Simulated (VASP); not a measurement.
# Ba3PbO (Pm-3m) in VASP: further runs

One crystal, Ba3PbO, is run at these levels: PBEsol; tasks: single point.

Program: VASP 6.6.1. These are calculated values, not measurements. Logs are shortened: lines on timing, memory, paths and dates and some standing lists are left out, and cuts for length are marked.

### Step 1. The structure

Symmetry: Pm-3m, No. 221, cubic system. The conventional cell has a = 5.271 Å, b = 5.271 Å, c = 5.271 Å, α = 90.00°, β = 90.00°, γ = 90.00°. Ba (site symmetry 4/mmm) is surrounded by 2 O at 2.64 Å. Pb (site symmetry m-3m) has 12 Ba at 3.73 Å as nearest neighbours. O (site symmetry m-3m) is surrounded by 6 Ba at 2.64 Å.

### Step 2. Single point, PBEsol

INCAR

```
SYSTEM = Ba3PbO
  ALGO = Normal
  EDIFF = 1E-6
  ENCUT = 520
  GGA = PS
  ISIF = 2
  ISMEAR = -1
  LASPH = .TRUE.
  LCHARG = .TRUE.
  LELF = .TRUE.
  LREAL = .FALSE.
  LVHAR = .TRUE.
  LWAVE = .FALSE.
  NBANDS = 33
  NELM = 100
  PREC = Accurate
  SIGMA = 0.05
```

KPOINTS

```
k-points
0
G
  4 4 4
  0 0 0
```

POSCAR

```
Ba3PbO
1.0
    5.2706065506      0.0000000000      0.0000000000
    0.0000000000      5.2706065506      0.0000000000
    0.0000000000      0.0000000000      5.2706065506
Ba Pb O
3 1 1
Direct
    0.0000000000      0.5000000000      0.5000000000
    0.5000000000      0.0000000000      0.5000000000
    0.5000000000      0.5000000000      0.0000000000
    0.0000000000      0.0000000000      0.0000000000
    0.5000000000      0.5000000000      0.5000000000
```

Potentials or basis: VASP PAW PBE potentials, release 64 (Ba_sv, Pb_d, O).

On the command line:

```console
> cat potpaw_PBE.64/Ba_sv/POTCAR potpaw_PBE.64/Pb_d/POTCAR potpaw_PBE.64/O/POTCAR > POTCAR
> mpirun -np 1 vasp_std > vasp.out
```

OUTCAR:

```text
SYSTEM = Ba3PbO
   EDIFF = 1E-6
   ENCUT = 520
   GGA = PS
   ISIF = 2
   ISMEAR = -1
   LASPH = .TRUE.
   LREAL = .FALSE.
   NELM = 100
   PREC = Accurate

 ion  position               nearest neighbor table
   1  0.000  0.500  0.500-   5 2.64   5 2.64   4 3.73   2 3.73   3 3.73   4 3.73   2 3.73   4 3.73
                             4 3.73   2 3.73   3 3.73   3 3.73   3 3.73   2 3.73
   2  0.500  0.000  0.500-   5 2.64   5 2.64   4 3.73   1 3.73   3 3.73   4 3.73   1 3.73   3 3.73
                             3 3.73   3 3.73   1 3.73   4 3.73   4 3.73   1 3.73
   3  0.500  0.500  0.000-   5 2.64   5 2.64   4 3.73   1 3.73   1 3.73   2 3.73   2 3.73   2 3.73
                             4 3.73   2 3.73   1 3.73   4 3.73   1 3.73   4 3.73
   4  0.000  0.000  0.000-   1 3.73   2 3.73   3 3.73   1 3.73   2 3.73   1 3.73   3 3.73   1 3.73
                             2 3.73   3 3.73   2 3.73   3 3.73
   5  0.500  0.500  0.500-   1 2.64   2 2.64   3 2.64   3 2.64   2 2.64   1 2.64

  LATTYP: Found a simple cubic cell.
 ALAT       =     5.2706065506

  Lattice vectors:

 A1 = (   5.2706065506,   0.0000000000,   0.0000000000)
 A2 = (   0.0000000000,   5.2706065506,   0.0000000000)
 A3 = (   0.0000000000,   0.0000000000,   5.2706065506)

Analysis of symmetry for initial positions (statically):
=====================================================================
 Subroutine PRICEL returns:
 Original cell was already a primitive cell.

 Routine SETGRP: Setting up the symmetry group for a
 simple cubic supercell.

 Subroutine GETGRP returns: Found 48 space group operations
 (whereof 48 operations were pure point group operations)
 out of a pool of 48 trial point group operations.

The static configuration has the point symmetry O_h .

Analysis of symmetry for dynamics (positions and initial velocities):
=====================================================================
 Subroutine PRICEL returns:
 Original cell was already a primitive cell.

 Routine SETGRP: Setting up the symmetry group for a
 simple cubic supercell.

 Subroutine GETGRP returns: Found 48 space group operations
 (whereof 48 operations were pure point group operations)
 out of a pool of 48 trial point group operations.

The dynamic configuration has the point symmetry O_h .

 Subroutine INISYM returns: Found 48 space group operations
 (whereof 48 operations are pure point group operations),
[... 86 lines left out ...]
   NELM   =    100;   NELMIN=  2; NELMDL= -5     # of ELM steps
   EDIFF  = 0.1E-05   stopping-criterion for ELM
   LREAL  =      F    real-space projection
   EDIFFG = 0.1E-04   stopping-criterion for IOM
   NSW    =      0    number of steps for IOM
   IBRION =     -1    ionic relax: 0-MD 1-quasi-New 2-CG
   NFREE  =      0    steps in history (QN), initial steepest desc. (CG)
   ISIF   =      2    stress and relaxation
   ISYM   =      2    0-nonsym 1-usesym 2-fastsym
   POTIM  = 0.5000    time-step for ionic-motion
   TEBEG  =    0.0;   TEEND  =   0.0 temperature during run
   PSTRESS=    0.0 pullay stress
   NELECT =      50.0000    total number of electrons
   NUPDOWN=      -1.0000    fix difference up-down
   EMIN   =  10.00;   EMAX   =-10.00  energy-range for DOS
   EFERMI =   0.00;   METHOD = LEGACY
   ISMEAR =    -1;   SIGMA  =   0.05  broadening in eV -4-tet -1-fermi 0-gaus
   EFERMI_NEDOS =   21; number of points for ismear=-14 and -15
   IALGO  =     38    algorithm
   IMIX   =      4    mixing-type and parameters
     AMIX     =   0.40;   BMIX     =  1.00
     AMIX_MAG =   1.60;   BMIX_MAG =  1.00
  volume/ion in A,a.u.               =      29.28       197.61
  Fermi-wavevector in a.u.,A,eV,Ry     =   1.144294  2.162402 17.815583  1.309408
  Thomas-Fermi vector in A             =   2.280986
   LORBIT       =      0    0 simple, 1 ext, 2 COOP (PROOUT), +10 PAW based schemes
   GGA     = PS    functional components
   LHFCALC =     F    Hartree Fock is set to
   AEXX    =    0.0000 exact exchange contribution
   IVDW    =     0    specifies the selected vdW correction
   LEPSILON=     F    determine dielectric tensor
   LRPA    =     F    only Hartree local field effects (RPA)
 non-spin polarized calculation
  energy-cutoff  :      520.00
  volume of cell :      146.41
 maximum number of plane-waves:      3952
 NGX is ok and might be reduce to    40
   NGX = 19   NGY = 19   NGZ = 19

 number of electron      49.9999992 magnetization

 Free energy of the ion-electron system (eV)
  ---------------------------------------------------
  ext. energy  EPLUGINS =         0.00000000
  ---------------------------------------------------
  free energy    TOTEN  =       -22.41704000 eV

  energy without entropy =      -22.40822100  energy(sigma->0) =      -22.41263050

 E-fermi :   4.3604     XC(G=0):  -9.7370

 val. band max:        4.3059765668   @ k =   0.0000   0.0000   0.0000
 cond. band min:       4.3734112393   @ k =   0.5000   0.5000   0.5000
 fundamental gap:      0.0674346725
 Fermi energy:         4.3603506262

 k-point     1 :       0.0000    0.0000    0.0000
  band No.  band energies     occupation
      1     -23.9316      2.00000
      2     -23.5303      2.00000
      3     -23.5303      2.00000
      4     -13.4920      2.00000
      5     -11.4857      2.00000
      6     -11.4857      2.00000
[... 349 lines left out ...]
     32       6.8658      0.00000
     33       8.9743      0.00000

------------------------ aborting loop because EDIFF is reached ----------------------------------------

  FORCE on cell =-STRESS in cart. coord.  units (eV):
  Direction    XX          YY          ZZ          XY          YZ          ZX
  --------------------------------------------------------------------------------------
  -------------------------------------------------------------------------------------
  Total        4.4371480      4.4371480      4.4371480     -0.0000000      0.0000000      0.0000000
  in kB       48.5548598     48.5548598     48.5548598     -0.0000000      0.0000000      0.0000000
  external PRESSURE =      48.5548598 kB  Pullay stress =       0.0000000 kB

 VOLUME and BASIS-vectors are now :
 -----------------------------------------------------------------------------
  energy-cutoff  :      520.00
  volume of cell :      146.41
      direct lattice vectors                 reciprocal lattice vectors
     5.270606551  0.000000000  0.000000000     0.189731484  0.000000000  0.000000000
     0.000000000  5.270606551  0.000000000     0.000000000  0.189731484  0.000000000
     0.000000000  0.000000000  5.270606551     0.000000000  0.000000000  0.189731484

 POSITION                                       TOTAL-FORCE (eV/Angst)
 -----------------------------------------------------------------------------------
      0.00000      2.63530      2.63530         0.000000      0.000000      0.000000
      2.63530      0.00000      2.63530         0.000000      0.000000      0.000000
      2.63530      2.63530      0.00000         0.000000      0.000000      0.000000
      0.00000      0.00000      0.00000         0.000000      0.000000      0.000000
      2.63530      2.63530      2.63530         0.000000      0.000000      0.000000
 -----------------------------------------------------------------------------------
    total drift:                                0.000000      0.000000     -0.000000

  FREE ENERGIE OF THE ION-ELECTRON SYSTEM (eV)
  ---------------------------------------------------
  free  energy   TOTEN  =       -22.4170399982 eV

  energy  without entropy=      -22.4082210014  energy(sigma->0) =      -22.41263050
```

OSZICAR:

```text
N       E                     dE             d eps       ncg     rms          rms(c)
DAV:   1     0.494379430790E+03    0.49438E+03   -0.22536E+04   660   0.145E+03
DAV:   2     0.265822302013E+02   -0.46780E+03   -0.44068E+03   755   0.358E+02
DAV:   3    -0.228731632428E+02   -0.49455E+02   -0.48491E+02   901   0.131E+02
DAV:   4    -0.256218923406E+02   -0.27487E+01   -0.27384E+01  1048   0.261E+01
DAV:   5    -0.257009051229E+02   -0.79013E-01   -0.78985E-01   870   0.432E+00    0.117E+01
DAV:   6    -0.225781309622E+02    0.31228E+01   -0.16834E+01   807   0.167E+01    0.659E+00
DAV:   7    -0.224972534979E+02    0.80877E-01   -0.16235E+00   861   0.540E+00    0.337E+00
DAV:   8    -0.224218553408E+02    0.75398E-01   -0.27084E-01   765   0.272E+00    0.607E-01
DAV:   9    -0.224177569886E+02    0.40984E-02   -0.65706E-02   870   0.944E-01    0.268E-01
DAV:  10    -0.224170891885E+02    0.66780E-03   -0.15970E-02   813   0.503E-01    0.989E-02
DAV:  11    -0.224171169520E+02   -0.27763E-04   -0.26604E-03   915   0.202E-01    0.548E-02
DAV:  12    -0.224170416652E+02    0.75287E-04   -0.50393E-04   782   0.856E-02    0.939E-03
DAV:  13    -0.224170406404E+02    0.10248E-05   -0.33097E-05   891   0.297E-02    0.608E-03
DAV:  14    -0.224170399982E+02    0.64223E-06   -0.26375E-06   764   0.656E-03
   1 F= -.22417040E+02 E0= -.22412630E+02  d E =-.881900E-02
```

It took 73 s on 1 thread of Intel Xeon 8259CL, shared host; peak memory 0.26 GiB.

What came out:

```yaml
Free_energy: -22.4170 eV
Pressure: 4.9 GPa
Band_gap_on_the_k_mesh: none (metal or under the smearing width)
```

Caveat: the PAW data sets were made with another functional, which shifts forces and pressure a little.

### Step 3. Single point, PBEsol

This run uses another cell than the first one, of 30.10 Å³/atom, 1.028 times its volume.

INCAR

```
PREC = Accurate
ENCUT = 520
EDIFF = 1E-6
ISMEAR = -1
SIGMA = 0.05
LREAL = False
LASPH = True
NELM = 80
ALGO = Normal
ISIF = 2
LWAVE = False
LCHARG = False
GGA = PS
NBANDS = 33
```

KPOINTS

```
Automatic mesh
0
Gamma
  4 4 4
```

POSCAR, as its differences from that of step 2:

```diff
@@ -2,5 +2,5 @@
 1.0
-    5.2706065506      0.0000000000      0.0000000000
-    0.0000000000      5.2706065506      0.0000000000
-    0.0000000000      0.0000000000      5.2706065506
+    5.3189634402      0.0000000000      0.0000000000
+    0.0000000000      5.3189634402      0.0000000000
+    0.0000000000      0.0000000000      5.3189634402
 Ba Pb O
```

Potentials or basis: VASP PAW PBE potentials, release 64 (Ba_sv, Pb_d, O).

On the command line:

```console
> cat potpaw_PBE.64/Ba_sv/POTCAR potpaw_PBE.64/Pb_d/POTCAR potpaw_PBE.64/O/POTCAR > POTCAR
> mpirun -np 1 vasp_std > vasp.out
```

It took 75 s on 1 thread of Intel Xeon 8259CL, shared host; peak memory 0.26 GiB.

The run converged. Its results:

| Item | Value |
| --- | --- |
| Free energy | -22.5216 eV |
| Pressure | 3.3 GPa |
| Band gap on the k mesh | none (metal or under the smearing width) |

Levels at points of the mesh, in eV from the Fermi level:
```tsv
k point	band 21	band 22	band 23	band 24	band 25	band 26	band 27	band 28	band 29	band 30
(0.00, 0.00, 0.00)	-2.58	-2.58	-0.28	-0.28	-0.02	-0.02	-0.02	0.64	0.64	0.64
(0.50, 0.00, 0.00)	-2.70	-2.70	-2.33	-0.68	-0.68	0.39	1.31	2.21	2.42	2.46
(0.50, 0.50, 0.00)	-4.31	-2.83	-1.32	-1.30	-1.30	1.76	1.76	2.40	2.40	2.54
(0.50, 0.50, 0.50)	-4.53	-4.53	-0.03	-0.03	-0.03	1.01	1.01	1.01	2.22	2.22
```

Caveat: the PAW data sets were made with another functional, which shifts forces and pressure a little. The run has no spin-orbit coupling, so splittings on Ba, Pb are missing.

[end of part 1 of 2]
